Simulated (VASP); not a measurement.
# LaPb2 (I4/mmm) in VASP: reference runs, part 2 of 2

VASP 6.6.1. Earlier steps stand in the parts before.

### Step 3. Single point, PBE (atoms moved at random, drawn with an rms of 0.05 Å)

The input, INCAR:

```
ALGO = Normal
EDIFF = 1E-7
ENCUT = 520
GGA = PE
ISIF = 2
ISMEAR = -1
LASPH = True
LCHARG = False
LREAL = False
LWAVE = False
NBANDS = 26
NELM = 60
PREC = Accurate
SIGMA = 0.05
```

The input, KPOINTS:

```
k-points
0
Gamma
  9 9 9
```

The input, POSCAR:

```
LaPb2
1.0
   -2.0663430000      2.0663430000      5.6384500000
    2.0663430000     -2.0663430000      5.6384500000
    2.0663430000      2.0663430000     -5.6384500000
Pb La
2 1
Direct
    0.6894490000      0.6748910000     -0.0007460000
    0.3219140000      0.3220330000      0.0141730000
    0.0029520000      0.0035260000      0.0103070000
```

Potentials or basis: VASP PAW PBE potentials, release 64 (Pb_d, La).

Started as:

```console
$ cat potpaw_PBE.64/Pb_d/POTCAR potpaw_PBE.64/La/POTCAR > POTCAR
$ mpirun -np 1 vasp_std > vasp.out
```

OUTCAR:

```text
EDIFF = 1E-7
   ENCUT = 520
   GGA = PE
   ISIF = 2
   ISMEAR = -1
   LASPH = True
   LREAL = False
   NELM = 60
   PREC = Accurate

 ion  position               nearest neighbor table
   1  0.689  0.675  0.999-   2 3.24   2 3.24   2 3.32   2 3.32   3 3.55   3 3.56   3 3.56   3 3.61
                             3 3.62
   2  0.322  0.322  0.014-   1 3.24   1 3.24   1 3.32   1 3.32   3 3.57   3 3.57   3 3.58   3 3.58
                             3 3.59
   3  0.003  0.004  0.010-   1 3.55   1 3.56   1 3.56   2 3.57   2 3.57   2 3.58   2 3.58   2 3.59
                             1 3.61   1 3.62

  LATTYP: Found a body centered tetragonal cell.
 ALAT       =     4.1326860000
 C/A-ratio  =     2.7287096092

  Lattice vectors:

 A1 = (  -2.0663430000,   2.0663430000,   5.6384500000)
 A2 = (   2.0663430000,  -2.0663430000,   5.6384500000)
 A3 = (   2.0663430000,   2.0663430000,  -5.6384500000)

Analysis of symmetry for initial positions (statically):
=====================================================================
 Subroutine PRICEL returns:
 Original cell was already a primitive cell.

 Routine SETGRP: Setting up the symmetry group for a
 body centered tetragonal supercell.

 Subroutine GETGRP returns: Found  1 space group operations
 (whereof  1 operations were pure point group operations)
 out of a pool of 16 trial point group operations.

The static configuration has the point symmetry C_1 .

Analysis of symmetry for dynamics (positions and initial velocities):
=====================================================================
 Subroutine PRICEL returns:
 Original cell was already a primitive cell.

 Routine SETGRP: Setting up the symmetry group for a
 body centered tetragonal supercell.

 Subroutine GETGRP returns: Found  1 space group operations
 (whereof  1 operations were pure point group operations)
 out of a pool of 16 trial point group operations.

The dynamic configuration has the point symmetry C_1 .

 Subroutine INISYM returns: Found  1 space group operations
 (whereof  1 operations are pure point group operations),
 and found     1 'primitive' translations

----------------------------------------------------------------------------------------

                                     Primitive cell

  volume of cell :      96.2996

  direct lattice vectors                    reciprocal lattice vectors
    -2.066343000  2.066343000  5.638450000     0.000000000  0.241973380  0.088676853
     2.066343000 -2.066343000  5.638450000     0.241973380  0.000000000  0.088676853
     2.066343000  2.066343000 -5.638450000     0.241973380  0.241973380  0.000000000

  length of vectors
     6.350721627  6.350721627  6.350721627     0.257710498  0.257710498  0.342202036

  position of ions in fractional coordinates (direct lattice)
     0.689449000  0.674891000  0.999254000
     0.321914000  0.322033000  0.014173000
     0.002952000  0.003526000  0.010307000

  ion indices of the primitive-cell ions
   primitive index   ion index
                 1           1
                 2           2
                 3           3

----------------------------------------------------------------------------------------

 KPOINTS: k-points

Automatic generation of k-mesh.
 Grid dimensions read from file:
 generate k-points for:    9    9    9

 Generating k-lattice:

  Cartesian coordinates                     Fractional coordinates (reciprocal lattice)
     0.000000000  0.026885931  0.009852984     0.111111111  0.000000000 -0.000000000
     0.026885931  0.000000000  0.009852984     0.000000000  0.111111111 -0.000000000
     0.026885931  0.026885931  0.000000000     0.000000000  0.000000000  0.111111111

  Length of vectors
     0.028634500  0.028634500  0.038022448

  Shift w.r.t. Gamma in fractional coordinates (k-lattice)
     0.000000000  0.000000000  0.000000000

 Subroutine IBZKPT returns following result:
 ===========================================

 Found    365 irreducible k-points:

 Following reciprocal coordinates:
            Coordinates               Weight
  0.000000  0.000000  0.000000      1.000000
  0.111111  0.000000 -0.000000      2.000000
  0.000000  0.111111 -0.000000      2.000000
  0.000000  0.111111 -0.111111      2.000000
  0.111111  0.000000 -0.111111      2.000000
  0.222222  0.000000 -0.000000      2.000000
[... 16 lines left out ...]
  0.000000  0.333333 -0.111111      2.000000
  0.111111  0.222222 -0.333333      2.000000
 [... further k-points ...]
   k-points           NKPTS =    365   k-points in BZ     NKDIM =    365   number of bands    NBANDS=     26
   number of dos      NEDOS =    301   number of ions     NIONS =      3
   total plane-waves  NPLWV = 110592
   dimension x,y,z NGX =    48 NGY =   48 NGZ =   48
   dimension x,y,z NGXF=    96 NGYF=   96 NGZF=   96
   ions per type =               2   1
   NGX,Y,Z   is equivalent  to a cutoff of  12.57, 12.57, 12.57 a.u.
   NGXF,Y,Z  is equivalent  to a cutoff of  25.13, 25.13, 25.13 a.u.
 SYSTEM =  unknown system
   PREC   = accura    normal or accurate (medium, high low for compatibility)
   ISTART =      0    job   : 0-new  1-cont  2-samecut
   ICHARG =      2    charge: 1-file 2-atom 10-const
   ISPIN  =      1    spin polarized calculation?
   LNONCOLLINEAR =      F non collinear calculations
   LSORBIT =      F    spin-orbit coupling
   LASPH  =      T    aspherical Exc in radial PAW
   ENCUT  =  520.0 eV  38.22 Ry    6.18 a.u.  11.81 11.81 11.81*2*pi/ulx,y,z
   NELM   =     60;   NELMIN=  2; NELMDL= -5     # of ELM steps
   EDIFF  = 0.1E-06   stopping-criterion for ELM
   LREAL  =      F    real-space projection
   EDIFFG = 0.1E-05   stopping-criterion for IOM
   NSW    =      0    number of steps for IOM
   IBRION =     -1    ionic relax: 0-MD 1-quasi-New 2-CG
   NFREE  =      0    steps in history (QN), initial steepest desc. (CG)
   ISIF   =      2    stress and relaxation
   ISYM   =      2    0-nonsym 1-usesym 2-fastsym
   POTIM  = 0.5000    time-step for ionic-motion
   TEBEG  =    0.0;   TEEND  =   0.0 temperature during run
   PSTRESS=    0.0 pullay stress
   NELECT =      39.0000    total number of electrons
   NUPDOWN=      -1.0000    fix difference up-down
   EMIN   =  10.00;   EMAX   =-10.00  energy-range for DOS
   EFERMI =   0.00;   METHOD = LEGACY
   ISMEAR =    -1;   SIGMA  =   0.05  broadening in eV -4-tet -1-fermi 0-gaus
   EFERMI_NEDOS =   21; number of points for ismear=-14 and -15
   IALGO  =     38    algorithm
   IMIX   =      4    mixing-type and parameters
     AMIX     =   0.40;   BMIX     =  1.00
     AMIX_MAG =   1.60;   BMIX_MAG =  1.00
  volume/ion in A,a.u.               =      32.10       216.62
  Fermi-wavevector in a.u.,A,eV,Ry     =   1.211216  2.288866 19.960340  1.467044
  Thomas-Fermi vector in A             =   2.346738
   LORBIT       =      0    0 simple, 1 ext, 2 COOP (PROOUT), +10 PAW based schemes
   GGA     = PE    functional components
   LHFCALC =     F    Hartree Fock is set to
   AEXX    =    0.0000 exact exchange contribution
   IVDW    =     0    specifies the selected vdW correction
   LEPSILON=     F    determine dielectric tensor
   LRPA    =     F    only Hartree local field effects (RPA)
 non-spin polarized calculation
  energy-cutoff  :      520.00
  volume of cell :       96.30
 maximum number of plane-waves:      2609
   NGX = 23   NGY = 23   NGZ = 23

 number of electron      39.0000001 magnetization

 Free energy of the ion-electron system (eV)
  ---------------------------------------------------
  ext. energy  EPLUGINS =         0.00000000
  ---------------------------------------------------
  free energy    TOTEN  =       -12.94396580 eV

  energy without entropy =      -12.91938771  energy(sigma->0) =      -12.93167675

 E-fermi :   7.5598     XC(G=0): -10.0043

 val. band max:        7.5549802956   @ k =   0.3333   0.3333   0.2222
 cond. band min:       7.5614769731   @ k =  -0.3333   0.4444  -0.4444
 fundamental gap:      0.0064966776
 Fermi energy:         7.5598069778

 k-point     1 :       0.0000    0.0000    0.0000
  band No.  band energies     occupation
      1     -25.5894      2.00000
      2      -9.4651      2.00000
      3      -9.2902      2.00000
      4      -9.2894      2.00000
      5      -9.2503      2.00000
      6      -9.2138      2.00000
[... 18 lines left out ...]
     25       9.1697      0.00000
     26       9.1816      0.00000
[... 644 lines left out ...]
      4      -9.3595      2.00000
      5      -9.1749      2.00000
      6      -9.1440      2.00000
[... 18 lines left out ...]
     25       9.1429      0.00000
     26       9.1889      0.00000

 [... further k-points ...]
[... 5 lines left out ...]
  --------------------------------------------------------------------------------------
  -------------------------------------------------------------------------------------
  Total       -0.3437935     -0.2970207      0.4445712      0.0005596     -0.0000407     -0.0308298
  in kB       -5.7198382     -4.9416581      7.3965192      0.0093106     -0.0006768     -0.5129287
  external PRESSURE =      -1.0883257 kB  Pullay stress =       0.0000000 kB

 VOLUME and BASIS-vectors are now :
 -----------------------------------------------------------------------------
  energy-cutoff  :      520.00
  volume of cell :       96.30
      direct lattice vectors                 reciprocal lattice vectors
    -2.066343000  2.066343000  5.638450000     0.000000000  0.241973380  0.088676853
     2.066343000 -2.066343000  5.638450000     0.241973380  0.000000000  0.088676853
     2.066343000  2.066343000 -5.638450000     0.241973380  0.241973380  0.000000000

 POSITION                                       TOTAL-FORCE (eV/Angst)
 -----------------------------------------------------------------------------------
      2.03472      2.09488      2.05852         0.137530     -0.000538      0.047557
      0.02953      0.02904      3.55095        -0.129214     -0.002972     -0.068011
      0.02248      0.02011     -0.02159        -0.008315      0.003510      0.020454
 -----------------------------------------------------------------------------------
    total drift:                               -0.000025      0.000064      0.000045

  FREE ENERGIE OF THE ION-ELECTRON SYSTEM (eV)
  ---------------------------------------------------
  free  energy   TOTEN  =       -12.9439657950 eV

  energy  without entropy=      -12.9193877107  energy(sigma->0) =      -12.93167675
```

stdout:

```text
POSCAR found type information on POSCAR PbLa
 POSCAR found :  2 types and       3 ions
 scaLAPACK will be used
 LDA part: xc-table for (Slater+PW92), standard interpolation
 POSCAR, INCAR and KPOINTS ok, starting setup
 FFT: planning ... GRIDC
 FFT: planning ... GRID_SOFT
 FFT: planning ... GRID
 WAVECAR not read
 entering main loop
```

Wall time 14 min (1 thread of Intel Xeon 6975P-C (Granite Rapids), shared host); peak memory 1.1 GiB.

What came out:

| Property | Result |
| --- | --- |
| Free energy | -12.9440 eV |
| Pressure | -0.1 GPa |
| Largest force | 0.146 eV/Å |
| Band gap on the k mesh | none (metal or under the smearing width) |

Forces in eV/Å, atoms in the order of the input:
```
Pb   0.138 -0.001  0.048
Pb  -0.129 -0.003 -0.068
La  -0.008  0.004  0.020
```

Levels at points of the mesh, in eV from the Fermi level:
| k point | band 16 | band 17 | band 18 | band 19 | band 20 | band 21 | band 22 | band 23 | band 24 | band 25 |
| --- | --- | --- | --- | --- | --- | --- | --- | --- | --- | --- |
| (0.00, 0.00, 0.00) | -6.19 | -2.67 | -0.66 | -0.66 | -0.19 | 1.18 | 1.36 | 1.42 | 1.43 | 1.61 |
